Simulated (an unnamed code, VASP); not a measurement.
# ZrO2 (Cubic zirconia): VASP beside the unnamed code

Wanted: the spread between two codes on one cell, functional and k mesh.

Main program and level: unnamed code; plane waves, with VASP 6.6.1 beside it; G0W0 gap at PBE.

The database entry behind the starting cell differs from later determinations by our own check (about 0.5 % short), so it need not match the best structure at ambient conditions.

### 1. The structure

Symmetry: Fm-3m, No. 225, cubic system. Conventional cell: a = 5.070 Å, b = 5.070 Å, c = 5.070 Å, α = 90.00°, β = 90.00°, γ = 90.00°. Nearest to Zr lie 8 O at 2.20 Å. O has 4 Zr at 2.20 Å nearest. Farther neighbours and most contacts between anions are not listed.

Coordinates:

```cif
data_structure
_symmetry_space_group_name_H-M 'P 1'
_symmetry_Int_Tables_number 1
_cell_length_a 3.5850
_cell_length_b 3.5850
_cell_length_c 3.5850
_cell_angle_alpha 60.000
_cell_angle_beta 60.000
_cell_angle_gamma 60.000
_cell_volume 32.58
loop_
_atom_site_label
_atom_site_type_symbol
_atom_site_fract_x
_atom_site_fract_y
_atom_site_fract_z
_atom_site_occupancy
Zr1 Zr 0.00000 0.00000 0.00000 1
O2 O 0.75000 0.75000 0.75000 1
O3 O 0.25000 0.25000 0.25000 1
```

### 2. The unnamed code: G0W0 gap, PBE

The unnamed code runs on its default PAW (the set named soft_2) files.

Quasiparticle shifts depend on high empty states and on the cores, so they are the hardest test of two PAW sets.

The input, input.yaml:

```yaml
crystal:
  lattice:
    - [0.0, 2.535, 2.535]
    - [2.535, 0.0, 2.535]
    - [2.535, 2.535, 0.0]
  atoms:
    - { symbol: Zr, position: [0.0, 0.0, 0.0] }
    - { symbol: O, position: [0.75, 0.75, 0.75] }
    - { symbol: O, position: [0.25, 0.25, 0.25] }
hamiltonian:
  xc: pbe
  pseudopotentials: { kind: paw }
kpoints:
  mp_grid: { grid: [6, 6, 6] }
scf:
  occupations: { method: fixed }
gw:
  n_empty_bands: 124
  ecut_chi: 150.0
  qp_bands: [v2, c2]
  qp_kpoints: band_edges
  screening: { model: contour_deformation }
```

The run is started by

```
dft run input.yaml --threads 4 --pin off --max-ram 9216MiB --backend cpu --events-out ev --progress --plain --runs-dir out
```

Numbers of over 12 decimals in the logs are rounded to 6 here.

The log of the run:

```text
Engine: dft, aarch64-unknown-linux-gnu
Pseudopotentials: kind: paw
Pseudopotential: Zr, paw, valence charge 12, recommended cutoff 420 eV (normal), Zr.paw
Pseudopotential: O, paw, valence charge 6, recommended cutoff 420 eV (normal), O.paw
Functional definition: PBE
  parameter kappa = 0.804
  parameter beta = 0.066725
  exchange = pbe_x(kappa = kappa, mu = beta*pi^2/3)
  correlation = pbe_c(beta = beta)
Crystal: 3 atoms, lattice volume = 32.581 Å³
Basis set: ecut = 420 eV, 609 PW (Γ)
Bands: 16, of which v1, the nominal top of the filled ones, is band 12 counted from 1 (11 counted from 0)
Symmetry: 48 space group operations
Space group: Fm-3m (ITA 225), of the structure as read, at distance tolerance 3.2e-5 Å
k-points: 16 of 216
Non-local potential: Zr, projectors of the file, l = 0: 3, l = 1: 2, l = 2: 2, l = 3: 2
Non-local potential: O, projectors of the file, l = 0: 2, l = 1: 2, l = 2: 1
PAW form: soft (Blöchl's): semilocal exchange-correlation on the pseudo side does not see the compensation charge
PAW one-centre angular grid: Zr, 590 points (default); XC on 64 Gauss nodes
PAW one-centre angular grid: O, 110 points (default); XC on 64 Gauss nodes
Initial density: superposition of atomic densities (neutral atoms: chi_scale 0, normalization atom), corrected by the library's trained network
Initial wavefunctions: pseudopotential atomic-orbital guess
Functional: x = pbe(κ = 0.804, μ = 0.219515), c = pbe(β = 0.066725)
SCF iter   1: F=—  HF=-5323.802535 eV  |F-HF|=—  |Δ(HF+E_count)|=         —  Δρ=2.21e-3  dr2=1.03e-3  ethr=1.77e-3  ⟨swp⟩=4.0  Hψ=1126  notcnv=0  defer=32
preconditioner: auto → none  [insulator: Δε(μ)=3.425 eV  Ē_g=17.353 eV  n_scr=14 (ndim 8)  ℏωp=30.5 eV  f_vac=0.023  ε∞_Penn≈4.1]
SCF iter   2: F=—  HF=-5323.802016 eV  |F-HF|=—  |Δ(HF+E_count)|=   5.20e-4  Δρ=1.47e-3  dr2=5.33e-4  ethr=4.29e-6  ⟨swp⟩=2.0  Hψ=607  notcnv=0  defer=32
SCF iter   3: F=—  HF=-5323.801920 eV  |F-HF|=—  |Δ(HF+E_count)|=   9.62e-5  Δρ=5.90e-4  dr2=1.80e-5  ethr=2.22e-6  ⟨swp⟩=2.0  Hψ=383  notcnv=0  defer=32
SCF iter   4: F=—  HF=-5323.801980 eV  |F-HF|=—  |Δ(HF+E_count)|=   6.09e-5  Δρ=1.46e-4  dr2=1.22e-6  ethr=7.52e-8  ⟨swp⟩=2.0  Hψ=438  notcnv=0  defer=11
iter 5 did not close the SCF: its close was put off for the readings that it lacked (scf_convergence_deferred on its scf_iter line)
SCF iter   5: F=-5323.801986 eV  HF=-5323.801986 eV  |F-HF|=3.44e-8  |Δ(HF+E_count)|=   5.86e-6  Δρ=1.20e-5  dr2=9.51e-9  ethr=5.10e-9  ⟨swp⟩=2.0  Hψ=448  notcnv=0  defer=16
SCF iter   6: F=-5323.801986 eV  HF=-5323.801986 eV  |F-HF|=2.13e-10  |Δ(HF+E_count)|=   3.96e-8  Δρ=1.55e-6  dr2=4.26e-10  ethr=3.96e-11  ⟨swp⟩=3.6  Hψ=1037  notcnv=0
SCF 1 converged in 6 iterations: F = -5323.801986 eV  dr2 = 4.26e-10
  greatest PAW one-centre occupation: 0.995 electrons in one spin orbital (limit 2), on the Zr atom at site 0 (counted from 0), in its partial waves of l = 0
NSCF: frozen V_eff on 16 k-points
G₀W₀ screening: q 1/16
G₀W₀ screening: q 2/16 (q-point 6)
G₀W₀ screening: q 3/16 (q-point 7)
G₀W₀ screening: q 4/16 (q-point 8)
G₀W₀ screening: q 5/16 (q-point 11)
G₀W₀ screening: q 6/16 (q-point 14)
G₀W₀ screening: q 7/16 (q-point 15)
G₀W₀ screening: q 8/16 (q-point 9)
G₀W₀ screening: q 9/16 (q-point 12)
G₀W₀ screening: q 10/16 (q-point 16)
G₀W₀ screening: q 11/16 (q-point 2)
G₀W₀ screening: q 12/16 (q-point 3)
G₀W₀ screening: q 13/16 (q-point 5)
G₀W₀ screening: q 14/16 (q-point 10)
G₀W₀ screening: q 15/16 (q-point 4)
G₀W₀ screening: q 16/16 (q-point 13)
G₀W₀ self-energy: k 1/14
G₀W₀ self-energy: k 2/14
G₀W₀ self-energy: k 3/14
G₀W₀ self-energy: k 4/14
G₀W₀ self-energy: k 5/14
G₀W₀ self-energy: k 6/14
G₀W₀ self-energy: k 7/14
G₀W₀ self-energy: k 8/14
G₀W₀ self-energy: k 9/14
G₀W₀ self-energy: k 10/14
G₀W₀ self-energy: k 11/14
G₀W₀ self-energy: k 12/14
G₀W₀ self-energy: k 13/14
G₀W₀ self-energy: k 14/14
NSCF: frozen V_eff on 1 k-points
NSCF: frozen V_eff on 1 k-points
SCF converged after 6 iterations
Free energy (F): -5323.801986 eV
Harris-Foulkes:  -5323.801986 eV  (|F-HF|=2.13e-10)
Internal energy: -5323.801986 eV  (E = F + TS)
E sigma→0 (E₀):  -5323.801986 eV
Fermi energy:    12.345610 eV
--- Per-component energies (eV) ---
  E_band       = -56.251305
  E_kinetic    = 689.107815
  E_local      = -1130.942727  (includes V_loc(G=0)·N_el)
  E_nonlocal   = 171.190396
  E_hartree    = 373.964436
  E_xc         = -312.417412
  E_vxc        = -383.462934  (∫ρ·V_xc dr)
  E_paw        = -3268.958259  (= ΣΔE_a)
  E_vpaw       = -150.077314  (= ΣTr[D̂ρ^β])
  E_aug_tail   = 0.005057  (compensation charges beyond the density's cutoff)
  E_ewald      = -1845.751294
  E_smearing   = -0.000000  (= −TS)
  E_closure    = -0.000000  (closes the sum)
  Σ components = -5323.801986   (vs F -5323.801986, Δ=0.00e0)
--- Band table (eV; the first three rows and the last of 16) ---
  k-point 0: bands = [... 8 lower, 7.0462, 11.8102, 11.8102, 11.8102, 15.7383, 15.7383, 19.0150, 21.8533]
  k-point 1: bands = [... 8 lower, 7.7723, 11.2074, 11.3587, 11.3587, 16.1913, 16.1913, 19.6159, 21.1808]
  k-point 2: bands = [... 8 lower, 9.1616, 10.2665, 10.8101, 10.8101, 16.5166, 16.5166, 18.7431, 21.0022]
  k-point 15: bands = [... 8 lower, 9.5537, 10.3704, 10.9162, 12.1958, 16.6172, 17.0958, 18.4697, 19.1264]
--- G₀W₀: contour deformation, 6 samples at zero and on the imaginary axis and 2 off it, 216 q-points, 124 empty bands' worth ---
  eigenvalues of the whole cell's RPA ε∞ on this k-mesh (on a slab, of 1 + 4πα/V) = 5.5461, 5.5461, 5.5461; static W/v taken at q = 0 is 0.180306
  bands read: the sum over 136 bands ends inside a degenerate multiplet in 3 slots, whose members it reads at an even weight; the widest, k=0: bands 135 to 137 (counted from 1) at 2/3 each
  gw.qp_kpoints: band_edges: 14 of 16 stored k-points solved, in 1 pass; an edge of the gap read off the rows below is read off those points alone
    valence top: of the k-points left out ik 13 came nearest to being solved in a further pass, in band 12 (counted from 1, as in the quasiparticle table): it holds the edge there only if its correction is more favourable than any solved in that band by at least 0.788 eV; those differ by 0.177 eV
    conduction bottom: of the k-points left out ik 5 came nearest to being solved in a further pass, in band 13 (counted from 1, as in the quasiparticle table): it holds the edge there only if its correction is more favourable than any solved in that band by at least 0.613 eV; those differ by 0.144 eV
    ik  band        ε_KS         Σx   Σc(E_QP)       V_xc       Z   E_QP_lin       E_QP  E_QP is
     0    11     11.8102   -26.1326     4.5064   -21.0654  0.7583    11.2455    11.2493  root
     0    12     11.8102   -26.1326     4.5064   -21.0654  0.7583    11.2455    11.2493  root
     0    13     15.7383   -10.4654    -5.5111   -16.9052  0.8022    16.6764    16.6669  root
     0    14     15.7383   -10.4654    -5.5111   -16.9052  0.8022    16.6764    16.6669  root
     1    11     11.3587   -25.2441     4.3145   -20.3469  0.7585    10.7717    10.7760  root
     1    12     11.3587   -25.2441     4.3145   -20.3469  0.7585    10.7717    10.7760  root
     1    13     16.1913   -11.5011    -5.3682   -17.8322  0.7935    17.1649    17.1541  root
     1    14     16.1913   -11.5011    -5.3682   -17.8322  0.7935    17.1649    17.1541  root
     2    11     10.8101   -25.2560     4.4977   -20.1280  0.7535    10.1741    10.1797  root
     2    12     10.8101   -25.2560     4.4977   -20.1280  0.7535    10.1741    10.1797  root
     2    13     16.5166   -11.5865    -5.5337   -18.1235  0.7895    17.5323    17.5197  root
     2    14     16.5166   -11.5865    -5.5337   -18.1235  0.7895    17.5323    17.5197  root
     3    11     10.6957   -25.9489     4.7765   -20.5222  0.7495    10.0391    10.0454  root
     3    12     10.6957   -25.9489     4.7765   -20.5222  0.7495    10.0391    10.0454  root
     3    13     16.3888   -10.9306    -5.7047   -17.6380  0.7941    17.4040    17.3915  root
     3    14     16.3888   -10.9306    -5.7047   -17.6380  0.7941    17.4040    17.3915  root
     4    11     11.8518   -26.3690     4.5304   -21.2949  0.7580    11.3045    11.3080  root
     4    12     11.8518   -26.3690     4.5304   -21.2949  0.7580    11.3045    11.3080  root
     4    13     16.0401   -10.4996    -5.6812   -17.1437  0.7980    17.0140    17.0030  root
     4    14     16.4134   -11.9176    -5.2973   -18.1872  0.7898    17.3969    17.3856  root
     6    11     10.7293   -25.8609     4.7102   -20.5200  0.7500    10.0927    10.0986  root
     6    12     11.0696   -25.8827     4.5790   -20.7112  0.7534    10.4723    10.4772  root
     6    13     16.5408   -11.6620    -5.3225   -17.9512  0.7907    17.5187    17.5075  root
     6    14     16.6054   -10.9860    -5.8215   -17.8294  0.7901    17.6410    17.6273  root
[...]
14    11     11.2127   -25.9163     4.4766   -20.8898  0.7545    10.6587    10.6627  root
    14    12     11.5827   -25.9548     4.4797   -20.9228  0.7573    11.0266    11.0304  root
    14    13     16.6336   -11.9172    -5.1539   -18.0195  0.7893    17.5926    17.5819  root
    14    14     16.9127   -11.1987    -5.9244   -18.1656  0.7841    17.9707    17.9552  root
    15    11     10.9162   -25.4843     4.3853   -20.5646  0.7526    10.3779    10.3818  root
    15    12     12.1958   -26.5408     4.4698   -21.5789  0.7595    11.7009    11.7036  root
    15    13     16.6172   -11.7923    -5.1430   -17.8652  0.7883    17.5574    17.5471  root
    15    14     17.0958   -11.1906    -6.0666   -18.3163  0.7796    18.1718    18.1548  root
```

Wall time 23 s (4 threads of Arm Neoverse V2, shared host); peak memory 0.37 GiB.

Reading the cycles: dr2 is the Hartree energy of the density residual (eV), the measure of convergence; HF is the Harris–Foulkes estimate of the energy, which meets the free energy F at convergence.

(Part 1 of 2 ends here.)

[Lines on the potential files, build, host, timing and source positions are cut from VASP's logs without a mark.]

[Logs are printed without paths, hosts, clocks, repeated set-up lines and the standing remarks that a program may print on its own settings, such as how far it seeks lower states.]

[Hosts, paths, dates, database ids (printed as entryN), source tags and the programs' standing remarks are cut or masked in the printed files.]
